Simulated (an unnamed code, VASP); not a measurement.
# Si3Sb2O9 (P6_3/m) in two plane-wave programs

Wanted: the spread between two codes on one cell, functional and k mesh. Of the first pair: The structure shown is the start of the unnamed-code relaxation below; VASP solves that cell, so the two are compared at the walk's first step.

Main program and level: unnamed code; plane waves, with VASP 6.6.1 beside it; r2SCAN.

### Step 1. Starting point

Symmetry: P6_3/m, No. 176, hexagonal system. The conventional cell has a = 6.894 Å, b = 6.894 Å, c = 9.267 Å, α = 90.00°, β = 90.00°, γ = 120.00°. Nearest to Si lie 4 O at 1.62 to 1.64 Å. Nearest to Sb lie 3 O at 2.00 Å. Nearest to O lie 2 Si at 1.63 to 1.64 Å. Nearest to O lie 1 Si at 1.62 Å and 1 Sb at 2.00 Å. Farther neighbours and most contacts between anions are not listed.

### Step 2. The unnamed code: relaxation, r2SCAN

The unnamed code runs on its PAW soft_1 files.

The two programs are compared at the cell with which this relaxation starts, whose forces are those of its first step.

input.yaml reads:

```yaml
crystal:
  lattice:
    - [6.8941355, 0.0, 0.0]
    - [-3.4470678, 5.9704965, 0.0]
    - [0.0, 0.0, 9.2668501]
  atoms:
    - { symbol: Si, position: [0.92522813, 0.72032992, 0.75] }
    - { symbol: Si, position: [0.27967008, 0.20489821, 0.75] }
    - { symbol: Si, position: [0.20489821, 0.92522813, 0.25] }
    - { symbol: Si, position: [0.79510179, 0.07477187, 0.75] }
    - { symbol: Si, position: [0.72032992, 0.79510179, 0.25] }
    - { symbol: Si, position: [0.07477187, 0.27967008, 0.25] }
    - { symbol: Sb, position: [0.66666667, 0.33333333, 0.48459565] }
    - { symbol: Sb, position: [0.66666667, 0.33333333, 0.01540435] }
    - { symbol: Sb, position: [0.33333333, 0.66666667, 0.98459565] }
    - { symbol: Sb, position: [0.33333333, 0.66666667, 0.51540435] }
    - { symbol: O, position: [0.93483074, 0.75422278, 0.25] }
    - { symbol: O, position: [0.9000098, 0.57828247, 0.60563675] }
    - { symbol: O, position: [0.9000098, 0.57828247, 0.89436325] }
    - { symbol: O, position: [0.42171753, 0.32172733, 0.60563675] }
    - { symbol: O, position: [0.42171753, 0.32172733, 0.89436325] }
    - { symbol: O, position: [0.24577722, 0.18060796, 0.25] }
    - { symbol: O, position: [0.18060796, 0.93483074, 0.75] }
    - { symbol: O, position: [0.67827267, 0.0999902, 0.60563675] }
    - { symbol: O, position: [0.67827267, 0.0999902, 0.89436325] }
    - { symbol: O, position: [0.32172733, 0.9000098, 0.10563675] }
    - { symbol: O, position: [0.32172733, 0.9000098, 0.39436325] }
    - { symbol: O, position: [0.81939204, 0.06516926, 0.25] }
    - { symbol: O, position: [0.75422278, 0.81939204, 0.75] }
    - { symbol: O, position: [0.57828247, 0.67827267, 0.10563675] }
    - { symbol: O, position: [0.57828247, 0.67827267, 0.39436325] }
    - { symbol: O, position: [0.0999902, 0.42171753, 0.10563675] }
    - { symbol: O, position: [0.0999902, 0.42171753, 0.39436325] }
    - { symbol: O, position: [0.06516926, 0.24577722, 0.75] }
basis:
  ecutwfc: 500
  xc_grid: 2
hamiltonian:
  xc: r2scan
  pseudopotentials: { kind: paw, paw: { folder: soft_1 } }
kpoints:
  mp_grid: { grid: [5, 5, 3] }
scf:
  occupations: { method: fermi_dirac, width: 0.01 }
  max_iter: 150
output:
  forces: true
  stress: true
relax:
  f_tol: 0.01
  max_steps: 60
  cell: {}
checkpoint:
  write: "../r2scan.run"
  compress: false
  write_wavefunctions: false
  write_every: 100000
```

The run is started by

```
> dft run input.yaml --threads 4 --pin off --max-ram 6594MiB --backend cpu --events-out ev --progress --plain --runs-dir out
```

Numbers of over 12 decimals in the logs are rounded to 6 here.

The log of the run:

```text
Engine: dft, aarch64-unknown-linux-gnu
Pseudopotentials: kind: paw
Pseudopotential: Si, paw, valence charge 4, recommended cutoff 500 eV (meta_gga), soft_1/Si.paw
Pseudopotential: Sb, paw, valence charge 15, recommended cutoff 500 eV (meta_gga), soft_1/Sb.paw
Pseudopotential: O, paw, valence charge 6, recommended cutoff 500 eV (meta_gga), soft_1/O.paw
Functional definition: r2SCAN
  parameter k0 = 0.174
  parameter k1 = 0.065
  parameter a1 = 4.9479
  exchange = r2scan_x(k0 = k0, k1 = k1, a1 = a1)
  correlation = r2scan_c
Crystal: 28 atoms, lattice volume = 381.437 Å³
Basis set: ecut = 500 eV, 9729 PW (Γ), exchange–correlation on 108×108×144 points (8 copies of the dense FFT grid, shifted against one another)
Bands: 124, of which v1, the nominal top of the filled ones, is band 96 counted from 1 (95 counted from 0)
Symmetry: 12 space group operations
Space group: P63/m (ITA 176), of the structure as read, at distance tolerance 7.3e-5 Å
k-points: 10 of 75
Non-local potential: Si, projectors of the file, l = 0: 2, l = 1: 2, l = 2: 1
Non-local potential: Sb, projectors of the file, l = 0: 2, l = 1: 2, l = 2: 2, l = 3: 1
Non-local potential: O, projectors of the file, l = 0: 2, l = 1: 2, l = 2: 1
PAW form: soft (Blöchl's): semilocal exchange-correlation on the pseudo side does not see the compensation charge
PAW frozen core: Si, regenerated for the run's functional (the file was generated under x = pbe(κ = 0.804, μ = 0.219515), c = pbe(β = 0.066725))
PAW frozen core: Sb, regenerated for the run's functional (the file was generated under x = pbe(κ = 0.804, μ = 0.219515), c = pbe(β = 0.066725))
PAW frozen core: O, regenerated for the run's functional (the file was generated under x = pbe(κ = 0.804, μ = 0.219515), c = pbe(β = 0.066725))
PAW one-centre angular grid: Si, 302 points (default); XC on 160 Gauss nodes
PAW one-centre angular grid: Sb, 590 points (default); XC on 160 Gauss nodes
PAW one-centre angular grid: O, 302 points (default); XC on 160 Gauss nodes
Initial density: superposition of atomic densities (chi_scale 0.1, normalization cell, long waves kept (reshape's long-wave potential 0.23 eV rms))
Initial wavefunctions: pseudopotential atomic-orbital guess
Functional: x = r2scan, c = r2scan; τ floored in thin density (d = 2e-4 eV/Å³)
SCF iter   1: F=—  HF=-40092.302228 eV  |F-HF|=—  |Δ(HF+E_count)|=         —  Δρ=9.79e-2  dr2=3.44e1  dr2_τ=4.32e0  ethr=3.10e-3  ⟨swp⟩=6.1  Hψ=5354  notcnv=0  defer=69
preconditioner: auto → Resta (q_TF=auto, 2.433 Å⁻¹)  ε∞=3.0  [insulator: Δε(μ)=5.005 eV  Ē_g=16.520 eV  σ=0.010 eV  W_gap=1.00  n_scr=96 (ndim 8)  ℏωp=23.4 eV  f_vac=0.029  D(μ)=0.00/eV (n_scr^D=0)  ε∞_Penn≈3.0]
SCF iter   2: F=—  HF=-40086.349495 eV  |F-HF|=—  |Δ(HF+E_count)|=    5.95e0  Δρ=4.02e-2  dr2=3.60e0  dr2_τ=6.90e-1  ethr=3.10e-3  ⟨swp⟩=3.0  Hψ=2423  notcnv=0  defer=202
SCF iter   3: F=—  HF=-40087.198689 eV  |F-HF|=—  |Δ(HF+E_count)|=   8.49e-1  Δρ=1.78e-2  dr2=8.65e-1  dr2_τ=5.29e-2  ethr=1.87e-3  ⟨swp⟩=4.0  Hψ=2143  notcnv=0  defer=72
automatic band count: iteration 3 solves 111 bands in place of 124: the levels show a gap, and the empty bands left out lie too high to hold charge; the band table lists the bands solved (type scf.n_extra_bands for more)
SCF iter   4: F=—  HF=-40087.378915 eV  |F-HF|=—  |Δ(HF+E_count)|=   1.80e-1  Δρ=3.54e-3  dr2=3.51e-2  dr2_τ=4.21e-3  ethr=4.51e-4  ⟨swp⟩=3.0  Hψ=1774  notcnv=0  defer=72
SCF iter   5: F=—  HF=-40087.384777 eV  |F-HF|=—  |Δ(HF+E_count)|=   5.86e-3  Δρ=1.34e-3  dr2=5.93e-3  dr2_τ=6.80e-4  ethr=1.83e-5  ⟨swp⟩=2.9  Hψ=2165  notcnv=0  defer=77
SCF iter   6: F=—  HF=-40087.385874 eV  |F-HF|=—  |Δ(HF+E_count)|=   1.10e-3  Δρ=4.41e-4  dr2=8.72e-4  dr2_τ=5.18e-5  ethr=3.09e-6  ⟨swp⟩=2.0  Hψ=1866  notcnv=0  defer=77
SCF iter   7: F=—  HF=-40087.386466 eV  |F-HF|=—  |Δ(HF+E_count)|=   5.92e-4  Δρ=1.02e-4  dr2=7.11e-5  dr2_τ=2.19e-6  ethr=4.54e-7  ⟨swp⟩=2.0  Hψ=1836  notcnv=0  defer=77
SCF iter   8: F=—  HF=-40087.386582 eV  |F-HF|=—  |Δ(HF+E_count)|=   1.17e-4  Δρ=2.68e-5  dr2=4.11e-6  dr2_τ=1.49e-7  ethr=3.70e-8  ⟨swp⟩=2.0  Hψ=1614  notcnv=0  defer=77
SCF iter   9: F=-40087.386591 eV  HF=-40087.386591 eV  |F-HF|=1.20e-7  |Δ(HF+E_count)|=   8.53e-6  Δρ=4.20e-6  dr2=7.39e-8  dr2_τ=5.96e-9  ethr=5.21e-11  ⟨swp⟩=4.0  Hψ=5256  notcnv=0
SCF 1 converged in 9 iterations: F = -40087.386591 eV  dr2 = 7.39e-8
  greatest PAW one-centre occupation: 0.996 electrons in one spin orbital (limit 2), on the Sb atom at site 9 (counted from 0), in its partial waves of l = 2
relax step   1: F+E_penalty+E_count = -40087.38659096 eV  Δ(F+E_penalty+E_count) = +0.000e0 eV  max|allowed force component| = 1.335e-1 eV/Å  Δτ_max = 0.0000 Å  P = +0.009 GPa  Ω = 381.437 Å³  (9 SCF iters, dr2 threshold 1.00e-7 eV, accepted)
[...]
relax step   6: F+E_penalty+E_count = -40087.39508629 eV  Δ(F+E_penalty+E_count) = +9.850e-5 eV  max|allowed force component| = 8.356e-3 eV/Å  Δτ_max = 0.0012 Å  P = -0.002 GPa  Ω = 385.931 Å³  energy of the carried Pulay correction = -2.760e-3 eV  (6 SCF iters, dr2 threshold 1.15e-8 eV, accepted)
[...]
relax step   7: F+E_penalty+E_count = -40087.39780262 eV  Δ(F+E_penalty+E_count) = -2.716e-3 eV  max|allowed force component| = 8.336e-3 eV/Å  Δτ_max = 0.0000 Å  P = -0.005 GPa  Ω = 385.931 Å³  stress off target by 6.98e-3 GPa  SCF on the basis re-selected at this cell (its energy is not comparable with the rows above)  (5 SCF iters)
basis re-selected at this cell: Δ(F+E_penalty+E_count) = -2.716e-3 eV, ΔP = -0.003 GPa vs the last step (what re-selecting the basis moved, of the pressure what is left beyond the Pulay correction that the steps carried, after the strain that the cell walked since its last selection, with what the two solves' SCF thresholds leave and, on support functions, any second-order correction that the steps lacked; it is no m [...]
SCF converged after 5 iterations
Free energy (F): -40087.397803 eV
Harris-Foulkes:  -40087.397803 eV  (|F-HF|=1.16e-10)
Internal energy: -40087.397803 eV  (E = F + TS)
E sigma→0 (E₀):  -40087.397803 eV
Fermi energy:    7.522967 eV
--- Per-component energies (eV) ---
  E_band       = -1325.631717
  E_kinetic    = 4017.096593
  E_local      = -15159.523702  (includes V_loc(G=0)·N_el)
  E_nonlocal   = 2614.561098
  E_hartree    = 5944.325772
  E_xc         = -1974.005726
  E_vxc        = -2556.116357  (∫ρ·V_xc dr)
  E_paw        = -24344.191331  (= ΣΔE_a)
  E_vpaw       = -2289.289860  (= ΣTr[D̂ρ^β])
  E_aug_tail   = 0.005123  (compensation charges beyond the density's cutoff)
  E_vtau       = 158.983874  (kinetic-family band-sum trace: ∫τ·v_τ [+ j·A + Jᵃ·Aᵃ] dr)
  E_ewald      = -11186.656319
  E_core_change = 0.990689  (= ΣΔE_core)
  E_smearing   = -0.000000  (= −TS)
  E_closure    = 0.000000  (closes the sum)
  Σ components = -40087.397803   (vs F -40087.397803, Δ=0.00e0)
--- Forces (eV/Å), atoms counted from 1 ---
  atom   1  Si    -0.00774821    -0.00325202     0.00000000
  atom   2  Si     0.00669044    -0.00508414     0.00000000
  atom   3  Si    -0.00105777    -0.00833616    -0.00000000
  atom   4  Si     0.00105777     0.00833616     0.00000000
  atom   5  Si    -0.00669044     0.00508414    -0.00000000
  atom   6  Si     0.00774821     0.00325202     0.00000000
  atom   7  Sb     0.00000000    -0.00000000     0.00567732
  atom   8  Sb     0.00000000    -0.00000000    -0.00567732
  atom   9  Sb    -0.00000000     0.00000000     0.00567732
  atom  10  Sb    -0.00000000     0.00000000    -0.00567732
  atom  11  O      0.00528995     0.00015617    -0.00000000
  atom  12  O      0.00108510    -0.00124229    -0.00290294
  atom  13  O      0.00108510    -0.00124229     0.00290294
  atom  14  O      0.00053330     0.00156086    -0.00290294
  atom  15  O      0.00053330     0.00156086     0.00290294
  atom  16  O     -0.00278022     0.00450314     0.00000000
  atom  17  O      0.00250973     0.00465931     0.00000000
  atom  18  O     -0.00161840    -0.00031858    -0.00290294
  atom  19  O     -0.00161840    -0.00031858     0.00290294
  atom  20  O      0.00161840     0.00031858    -0.00290294
  atom  21  O      0.00161840     0.00031858     0.00290294
  atom  22  O     -0.00250973    -0.00465931    -0.00000000
  atom  23  O      0.00278022    -0.00450314    -0.00000000
  atom  24  O     -0.00053330    -0.00156086    -0.00290294
  atom  25  O     -0.00053330    -0.00156086     0.00290294
  atom  26  O     -0.00108510     0.00124229    -0.00290294
  atom  27  O     -0.00108510     0.00124229     0.00290294
  atom  28  O     -0.00528995    -0.00015617     0.00000000
  max |Σ_I F_I| component: 7.81e-18 eV/Å
--- Stress (GPa, compression-positive) ---
       -0.006980      -0.000000       0.000000
        0.000000      -0.006980       0.000000
        0.000000       0.000000      -0.002146
  P = ⅓ Tr σ = -0.0054 GPa (-0.054 kbar)
--- Relaxed structure (6 steps of the walk, 6 accepted, 1 SCFs on fresh bases) ---
  F+E_penalty+E_count = -40087.39780262 eV   max|allowed force component| = 8.336e-3 eV/Å   (the final SCF, on the basis selected at the relaxed cell)
  cell:  # Å, volume = 385.9310 Å³
    - [6.926839, 2.900445088801124e-8, -1.784685867521161e-18]
    - [-3.463419, 5.998818, 8.923429402323372e-19]
    - [-2.3989108398565462e-18, 0, 9.287714]
  atoms:
    - { symbol: Si, position: [0.924324, 0.721396, 0.75] }
    - { symbol: Si, position: [0.278604, 0.202928, 0.75] }
    - { symbol: Si, position: [0.202928, 0.924324, 0.250000] }
    - { symbol: Si, position: [0.797072, 0.075676, 0.75] }
    - { symbol: Si, position: [0.721396, 0.797072, 0.250000] }
    - { symbol: Si, position: [0.075676, 0.278604, 0.250000] }
    - { symbol: Sb, position: [0.666667, 0.333333, 0.487195] }
    - { symbol: Sb, position: [0.666667, 0.333333, 0.012805] }
    - { symbol: Sb, position: [0.333333, 0.666667, 0.987195] }
    - { symbol: Sb, position: [0.333333, 0.666667, 0.512805] }
    - { symbol: O, position: [0.933975, 0.755091, 0.250000] }
    - { symbol: O, position: [0.897901, 0.579234, 0.606187] }
    - { symbol: O, position: [0.897901, 0.579234, 0.893813] }
    - { symbol: O, position: [0.420766, 0.318667, 0.606187] }
    - { symbol: O, position: [0.420766, 0.318667, 0.893813] }
    - { symbol: O, position: [0.244909, 0.178883, 0.250000] }
    - { symbol: O, position: [0.178883, 0.933975, 0.75] }
    - { symbol: O, position: [0.681333, 0.102099, 0.606187] }
    - { symbol: O, position: [0.681333, 0.102099, 0.893813] }
    - { symbol: O, position: [0.318667, 0.897901, 0.106187] }
    - { symbol: O, position: [0.318667, 0.897901, 0.393813] }
    - { symbol: O, position: [0.821117, 0.066025, 0.250000] }
    - { symbol: O, position: [0.755091, 0.821117, 0.75] }
    - { symbol: O, position: [0.579234, 0.681333, 0.106187] }
    - { symbol: O, position: [0.579234, 0.681333, 0.393813] }
    - { symbol: O, position: [0.102099, 0.420766, 0.106187] }
    - { symbol: O, position: [0.102099, 0.420766, 0.393813] }
    - { symbol: O, position: [0.066025, 0.244909, 0.75] }
```

It took 78 s on 4 threads of Arm Neoverse V2, shared host; peak memory 1.9 GiB.

In the SCF lines HF is the Harris–Foulkes energy and dr2 the Hartree energy of the density residual, in eV; the loop may stop once dr2 is under the threshold and the program's other checks hold. Hψ counts applications of the Hamiltonian.

(Continued in part 2 of 3.)

[Lines on the potential files, build, host, timing and source positions are cut from VASP's logs without a mark.]

[Logs are printed without paths, hosts, clocks, repeated set-up lines and the standing remarks that a program may print on its own settings, such as how far it seeks lower states.]

[Hosts, paths, dates, database ids (printed as entryN), source tags and the programs' standing remarks are cut or masked in the printed files.]

[VASP runs that did not converge can be left out without a line of their own.]
